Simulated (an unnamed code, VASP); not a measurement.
# TaSe2: VASP beside the unnamed code

One calculation is typed for both programs; each brings its own data sets. How far apart do they land? Of the first pair: The structure shown is the start of the unnamed-code relaxation below; VASP solves that cell, so the two are compared at the walk's first step.

Program: the unnamed code. Level of theory: plane waves, with VASP 6.6.1 beside it; PBEsol with D3(BJ). Results are calculated unless marked as measured.

**1. The starting structure**

The cell holds 3 atoms: 2 Se and 1 Ta. Its edges and angles: a = 3.440 Å, b = 3.440 Å, c = 18.328 Å, α = 90.0°, β = 90.0°, γ = 59.6°. It derives from TaSe2. As first built, before any earlier steps moved the atoms or strained the cell (in the runner's words): kind sheets cut from a layered crystal; sheets 1. Vacuum lies along c.

**2. The unnamed code: relaxation, PBEsol with D3(BJ)**

The unnamed code runs on its default PAW (the set named soft_2) files.

The two programs are compared at the cell with which this relaxation starts, whose forces are those of its first step.

The input, input.yaml:

```yaml
crystal:
  lattice:
    - [3.440353943, 0.0, 0.0]
    - [1.739476475, 2.968207682, 0.0]
    - [0.0, 0.0, 18.32838834]
  atoms:
    - { symbol: Se, position: [0.834, 0.834, 0.590798718] }
    - { symbol: Ta, position: [0.5, 0.5, 0.5], spin: -0.6 }
    - { symbol: Se, position: [0.834, 0.834, 0.409201282] }
magnetization:
  spin_polarized: true
kpoints:
  mp_grid: { grid: [8, 8, 1] }
scf:
  occupations: { method: fermi_dirac, width: 0.02 }
  n_extra_bands: 8
hamiltonian:
  xc: pbesol
  pseudopotentials: { kind: paw }
  dispersion: d3bj
output:
  forces: true
  write_potential: true
  volumetric_format: []
relax:
  f_tol: 0.03
  max_steps: 45
  cell: { fix: [c, alpha, beta] }
```

Command:

```sh
> dft run input.yaml --threads 4 --pin off --max-ram 12288MiB --backend cpu --events-out ev --progress --plain --runs-dir out
```

Numbers of over 12 decimals in the logs are rounded to 6 here.

What it wrote:

```text
scf.n_extra_bands = 8 over 23 filled bands (N_el = 45.0): the run solves 31 bands
Engine: dft, x86_64-unknown-linux-gnu
Pseudopotentials: kind: paw
Pseudopotential: Se, paw, valence charge 16, recommended cutoff 420 eV (normal), Se.paw
Pseudopotential: Ta, paw, valence charge 13, recommended cutoff 420 eV (normal), Ta.paw
Functional definition: PBEsol
  exchange = pbesol_x
  correlation = pbesol_c
Crystal: 3 atoms, lattice volume = 187.164 Å³
Basis set: ecut = 420 eV, 3637 PW (Γ), exchange–correlation on 48×48×250 points (8 copies of the dense FFT grid, shifted against one another)
Bands: 31, of which v1, the nominal top of the filled ones, is band 23 counted from 1 (22 counted from 0)
Symmetry: 4 space group operations
Space group: Amm2 (ITA 38), of the structure as read, at distance tolerance 5.7e-5 Å
Magnetic group: BNS 38.187 (UNI 285), of the structure as read, at distance tolerance 5.7e-5 Å
k-points: 21 of 64 (time reversal used)
Non-local potential: Se, projectors of the file, l = 0: 2, l = 1: 2, l = 2: 3, l = 3: 1
Non-local potential: Ta, projectors of the file, l = 0: 3, l = 1: 2, l = 2: 2, l = 3: 1
PAW form: soft (Blöchl's): semilocal exchange-correlation on the pseudo side does not see the compensation charge
PAW frozen core: Se, regenerated for the run's functional, and the local potential with it (the file was generated under x = pbe(κ = 0.804, μ = 0.219515), c = pbe(β = 0.066725))
PAW frozen core: Ta, regenerated for the run's functional, and the local potential with it (the file was generated under x = pbe(κ = 0.804, μ = 0.219515), c = pbe(β = 0.066725))
PAW one-centre angular grid: Se, 590 points (default); XC on 64 Gauss nodes
PAW one-centre angular grid: Ta, 590 points (default); XC on 64 Gauss nodes
Initial density: superposition of atomic densities (neutral atoms: chi_scale 0, normalization atom)
Starting moments: Σ|m| = 0.6 μB on 1 of 3 sites
Initial wavefunctions: pseudopotential atomic-orbital guess
Functional: x = pbesol(κ = 0.804, μ = 0.123457), c = pbesol(β = 0.046)
iter 1 solved again at ethr=2.47e-3 eV; its pass at ethr=3.10e-3 eV (dr2=1.11e0 eV) is discarded
SCF iter   1: F=—  HF=-20658.579554 eV  |F-HF|=—  |Δ(HF+E_count)|=         —  Δρ=1.14e-2 (↑1.07e-2 ↓1.14e-2)  dr2=1.13e0  dr2_m=8.49e-3  M=-0.486 μB ∫|m|=0.504 μB  β_m=0.30  ethr=2.47e-3  ⟨swp⟩=1.2  Hψ=8123  notcnv=0
Mixer restart at iter 1: flushing history
preconditioner: auto → LDOS  [metal: Δε(μ)=0.007 eV  Ē_g=10.596 eV  σ=0.020 eV  W_gap=0.09  n_scr=30 (ndim 8)  ℏωp=11.2 eV  f_vac=0.626  D(μ)=3.54/eV (n_scr^D=10)]
spin=Collinear: LDOS preconditioning applied to the charge; magnetization (m = ρ↑ − ρ↓) channel mixes plain (no charge-response kernel on spin).
SCF iter   2: F=—  HF=-20658.306816 eV  |F-HF|=—  |Δ(HF+E_count)|=   2.73e-1  Δρ=8.05e-3 (↑7.51e-3 ↓8.05e-3)  dr2=4.65e-1  dr2_m=4.52e-3  M=-0.500 μB ∫|m|=0.515 μB  β_m=0.50  ethr=2.47e-3  ⟨swp⟩=2.4  Hψ=1791  notcnv=0
SCF iter   3: F=—  HF=-20658.157220 eV  |F-HF|=—  |Δ(HF+E_count)|=   1.50e-1  Δρ=3.09e-3 (↑2.92e-3 ↓3.09e-3)  dr2=7.71e-2  dr2_m=5.37e-4  M=-0.501 μB ∫|m|=0.512 μB  β_m=0.68  ethr=1.03e-3  ⟨swp⟩=3.1  Hψ=2077  notcnv=0  defer=8
SCF iter   4: F=—  HF=-20658.152148 eV  |F-HF|=—  |Δ(HF+E_count)|=         —  Δρ=1.09e-3 (↑8.06e-4 ↓1.09e-3)  dr2=1.53e-3  dr2_m=1.10e-3  M=-0.410 μB ∫|m|=0.419 μB  β_m=0.68  ethr=1.71e-4  ⟨swp⟩=3.0  Hψ=2191  notcnv=0  defer=79
SCF iter   5: F=—  HF=-20658.154538 eV  |F-HF|=—  |Δ(HF+E_count)|=   2.39e-3  Δρ=1.16e-3 (↑1.04e-3 ↓1.16e-3)  dr2=2.07e-4  dr2_m=2.02e-3  M=-0.315 μB ∫|m|=0.323 μB  β_m=0.84  ethr=3.41e-6  ⟨swp⟩=3.0  Hψ=2749  notcnv=0  defer=101
SCF iter   6: F=—  HF=-20658.156520 eV  |F-HF|=—  |Δ(HF+E_count)|=   1.98e-3  Δρ=9.36e-4 (↑9.36e-4 ↓9.32e-4)  dr2=5.33e-5  dr2_m=1.48e-3  M=-0.240 μB ∫|m|=0.244 μB  β_m=0.24  ethr=4.60e-7  ⟨swp⟩=2.4  Hψ=2525  notcnv=0  defer=101
SCF iter   7: F=—  HF=-20658.157218 eV  |F-HF|=—  |Δ(HF+E_count)|=   6.98e-4  Δρ=6.78e-4 (↑6.19e-4 ↓6.78e-4)  dr2=5.45e-5  dr2_m=7.04e-4  M=-0.213 μB ∫|m|=0.216 μB  β_m=0.38  ethr=1.18e-7  ⟨swp⟩=3.0  Hψ=2646  notcnv=0  defer=101
SCF iter   8: F=—  HF=-20658.157892 eV  |F-HF|=—  |Δ(HF+E_count)|=   6.74e-4  Δρ=2.08e-4 (↑1.51e-4 ↓2.08e-4)  dr2=6.75e-5  dr2_m=3.05e-5  M=-0.165 μB ∫|m|=0.166 μB  β_m=0.79  ethr=1.18e-7  ⟨swp⟩=3.0  Hψ=2798  notcnv=0  defer=107
SCF iter   9: F=—  HF=-20658.158058 eV  |F-HF|=—  |Δ(HF+E_count)|=   1.66e-4  Δρ=1.93e-4 (↑1.87e-4 ↓1.93e-4)  dr2=7.37e-6  dr2_m=5.95e-5  M=-0.126 μB ∫|m|=0.126 μB  β_m=0.89  ethr=1.18e-7  ⟨swp⟩=3.0  Hψ=2715  notcnv=0  defer=110
SCF iter  10: F=—  HF=-20658.158066 eV  |F-HF|=—  |Δ(HF+E_count)|=   8.03e-6  Δρ=7.13e-5 (↑7.13e-5 ↓6.48e-5)  dr2=2.57e-6  dr2_m=7.27e-6  M=-0.147 μB ∫|m|=0.148 μB  β_m=0.80  ethr=1.64e-8  ⟨swp⟩=3.0  Hψ=2714  notcnv=0  defer=110
[...]
Initial wavefunctions: pseudopotential atomic-orbital guess (no wavefunctions were taken with the density)
iter 1 solved again at ethr=2.48e-7 eV; its pass at ethr=3.10e-3 eV (dr2=1.12e-4 eV) is discarded
SCF iter   1: F=—  HF=-20658.174991 eV  |F-HF|=—  |Δ(HF+E_count)|=         —  Δρ=8.66e-6 (↑8.52e-6 ↓8.66e-6)  dr2=7.20e-8  dr2_m=2.27e-10  M=-0.128 μB ∫|m|=0.129 μB  β_m=0.65  ethr=2.48e-7  ⟨swp⟩=4.0  Hψ=10459  notcnv=0
eigensolver tolerance schedule: the retry pair's looser diagonalisation over-reported the residual by 1547.84 of it (diagonalisation noise at 0.14 of the residual, at the tolerance the schedule requests for it); recorded, not acted on — ethr = c·dr2/N_el stays at c = 1.0e-1
preconditioner: auto → Resta (q_TF=auto, 2.161 Å⁻¹)  ε∞=2.2  [insulator: Δε(μ)=0.068 eV  Ē_g=10.181 eV  σ=0.020 eV  W_gap=0.65  n_scr=18 (ndim 8)  ℏωp=11.3 eV  f_vac=0.636  D(μ)=2.65/eV (n_scr^D=8)  ε∞_Penn≈2.2  vacuum switching on, ρ_ref=7.5e-3 e/Å³]
spin=Collinear: Resta preconditioning applied to the charge; magnetization (m = ρ↑ − ρ↓) channel mixes plain (no charge-response kernel on spin).
SCF iter   2: F=—  HF=-20658.174895 eV  |F-HF|=—  |Δ(HF+E_count)|=   9.61e-5  Δρ=3.29e-6 (↑3.24e-6 ↓3.29e-6)  dr2=1.81e-8  dr2_m=1.03e-10  M=-0.128 μB ∫|m|=0.129 μB  β_m=0.50  ethr=1.60e-10  ⟨swp⟩=3.0  Hψ=2609  notcnv=0
SCF iter   3: F=—  HF=-20658.174895 eV  |F-HF|=—  |Δ(HF+E_count)|=   6.26e-9  Δρ=1.70e-6 (↑1.64e-6 ↓1.70e-6)  dr2=3.17e-9  dr2_m=5.59e-11  M=-0.128 μB ∫|m|=0.129 μB  β_m=0.61  ethr=4.03e-11  ⟨swp⟩=2.4  Hψ=2119  notcnv=0
SCF iter   4: F=—  HF=-20658.174895 eV  |F-HF|=—  |Δ(HF+E_count)|=   4.36e-9  Δρ=3.15e-7 (↑2.81e-7 ↓3.15e-7)  dr2=1.63e-10  dr2_m=2.36e-11  M=-0.128 μB ∫|m|=0.129 μB  β_m=0.71  ethr=7.05e-12  ⟨swp⟩=2.2  Hψ=1666  notcnv=0
SCF iter   5: F=—  HF=-20658.174895 eV  |F-HF|=—  |Δ(HF+E_count)|=  2.00e-10  Δρ=7.58e-8 (↑7.58e-8 ↓6.84e-8)  dr2=3.66e-12  dr2_m=8.01e-12  M=-0.128 μB ∫|m|=0.129 μB  β_m=0.86  ethr=1.00e-12  ⟨swp⟩=2.0  Hψ=1594  notcnv=0
SCF iter   6: F=-20658.174895 eV  HF=-20658.174895 eV  |F-HF|=2.18e-11  |Δ(HF+E_count)|=  2.55e-11  Δρ=3.03e-8 (↑3.03e-8 ↓2.90e-8)  dr2=2.51e-13  dr2_m=1.38e-12  M=-0.128 μB ∫|m|=0.129 μB  ethr=1.00e-12  ⟨swp⟩=6.2  Hψ=5983  notcnv=0
SCF 5 converged in 6 iterations: F = -20658.174895 eV  dr2 = 2.51e-13
relax step   5: F+E_penalty+E_count = -20658.17489481 eV  Δ(F+E_penalty+E_count) = +2.818e-4 eV  max|allowed force component| = 1.221e-2 eV/Å  Δτ_max = 0.0000 Å  P = -0.016 GPa  Ω = 182.266 Å³  fix = [c, alpha, beta]  reactions: c -0.048 GPa  stress off target by 7.11e-3 GPa on what of the cell is left free  SCF on the basis re-selected at this cell (its energy is not comparable with the rows above)  (6 SCF iters)
basis re-selected at this cell: Δ(F+E_penalty+E_count) = +2.818e-4 eV, ΔP = -0.001 GPa vs the last step (what re-selecting the basis moved, of the pressure what is left beyond the Pulay correction that the steps carried, after the strain that the cell walked since its last selection, with what the two solves' SCF thresholds leave and, on support functions, any second-order correction that the steps lacked; it is no m [...]
WARN: The output density's exchange-correlation potential varies sharply where the density is thin. Do not read a vacuum level from v_tot or v_xc, or from such a field of the output density. On a cell that repeats whose density bears no net charge and no dipole along the vacuum's axis use v_es (v_loc + v_h of the components); under efield.dipole_correction with no amplitude use v_es + v_field, which holds any externa [...]
SCF converged after 6 iterations
Magnetization: -0.1276 μB (22.4362 up, 22.5638 down)
Absolute magnetization: 0.1279 μB (∫|ρ↑−ρ↓|, with the PAW one-centre terms)
Spin contamination: 0.0001 ħ² per cell (⟨S²⟩ above its minimum at these occupations)
Per-site moments (μB) at R_I (Å): [(-0.0096043, 1.062533), (-0.048607, 1.062533), (-0.0096043, 1.062533)]
Free energy (F): -20658.174895 eV
Harris-Foulkes:  -20658.174895 eV  (|F-HF|=2.18e-11)
Internal energy: -20658.171318 eV  (E = F + TS)
E sigma→0 (E₀):  -20658.173106 eV
Entropy (-TS):   -0.003577 eV (-1.192 meV/atom)
Fermi energy:    0.532791 eV
--- Per-component energies (eV) ---
  E_band       = -1347.766991
  E_kinetic    = 605.695887
  E_local      = -34161.872250  (includes V_loc(G=0)·N_el)
  E_nonlocal   = -1168.400897
  E_hartree    = 16728.807358
  E_xc         = -424.856024
  E_vxc        = -401.508268  (∫ρ·V_xc dr)
  E_paw        = -12008.031549  (= ΣΔE_a)
  E_vpaw       = 320.704883  (= ΣTr[D̂ρ^β])
  E_aug_tail   = -0.001026  (compensation charges beyond the density's cutoff)
  E_ewald      = 9769.088237
  E_disp       = -0.831600  (pairwise vdW)
  E_core_change = 2.230547  (= ΣΔE_core)
  E_smearing   = -0.003577  (= −TS)
  E_closure    = -0.000000  (closes the sum)
  Σ components = -20658.174895   (vs F -20658.174895, Δ=0.00e0)
--- Forces (eV/Å), atoms counted from 1 ---
  atom   1  Se     0.00388888     0.00222845    -0.01221376
  atom   2  Ta    -0.00777776    -0.00445690     0.00000000
  atom   3  Se     0.00388888     0.00222845     0.01221376
  max |Σ_I F_I| component: 3.84e-9 eV/Å
--- Stress (GPa, compression-positive) ---
       -0.003862      -0.005672       0.000000
       -0.005672       0.002785      -0.000000
        0.000000      -0.000000      -0.047879
  P = ⅓ Tr σ = -0.0163 GPa (-0.163 kbar)
--- Band table (eV; the first three rows and the last of 42) ---
  k-point 0 ↑: bands = [... 19 lower, -1.1785, -0.1901, -0.1809, 1.1339, 3.9438, 3.9478, 4.0466, 4.0548, ... 4 higher]
  k-point 1 ↑: bands = [... 19 lower, -1.1150, -0.5555, -0.3162, 1.0033, 3.4466, 3.6921, 3.8488, 4.3657, ... 4 higher]
  k-point 2 ↑: bands = [... 19 lower, -1.2323, -0.7545, -0.6859, 0.4114, 3.2617, 3.6070, 3.9746, 5.0865, ... 4 higher]
  k-point 20 ↓: bands = [... 19 lower, -1.9553, -1.1102, -0.2350, 0.0817, 3.9110, 4.2029, 4.7217, 5.3133, ... 4 higher]
--- Relaxed structure (4 steps of the walk, 3 accepted, 1 SCFs on fresh bases) ---
  F+E_penalty+E_count = -20658.17489481 eV   max|allowed force component| = 1.221e-2 eV/Å   (the final SCF, on the basis selected at the relaxed cell)
  cell:  # Å, volume = 182.2658 Å³
    - [3.389047, -0.010261, 0]
    - [1.704682, 2.929130, 0]
    - [0, 0, 18.32838834]
  atoms:
    - { symbol: Se, position: [0.833727, 0.833727, 0.591441] }
    - { symbol: Ta, position: [0.500546, 0.500546, 0.5] }
    - { symbol: Se, position: [0.833727, 0.833727, 0.408559] }
```

Wall time 45 s (4 threads of Intel Xeon at 2.70GHz, shared host); peak memory 0.65 GiB.

(Part 1 of 2 ends here.)

[Lines on the potential files, build, host, timing and source positions are cut from VASP's logs without a mark.]

[Logs are printed without paths, hosts, clocks, repeated set-up lines and the standing remarks that a program may print on its own settings, such as how far it seeks lower states.]

[Hosts, paths, dates, database ids (printed as entryN), source tags and the programs' standing remarks are cut or masked in the printed files.]

[VASP runs that did not converge can be left out without a line of their own.]
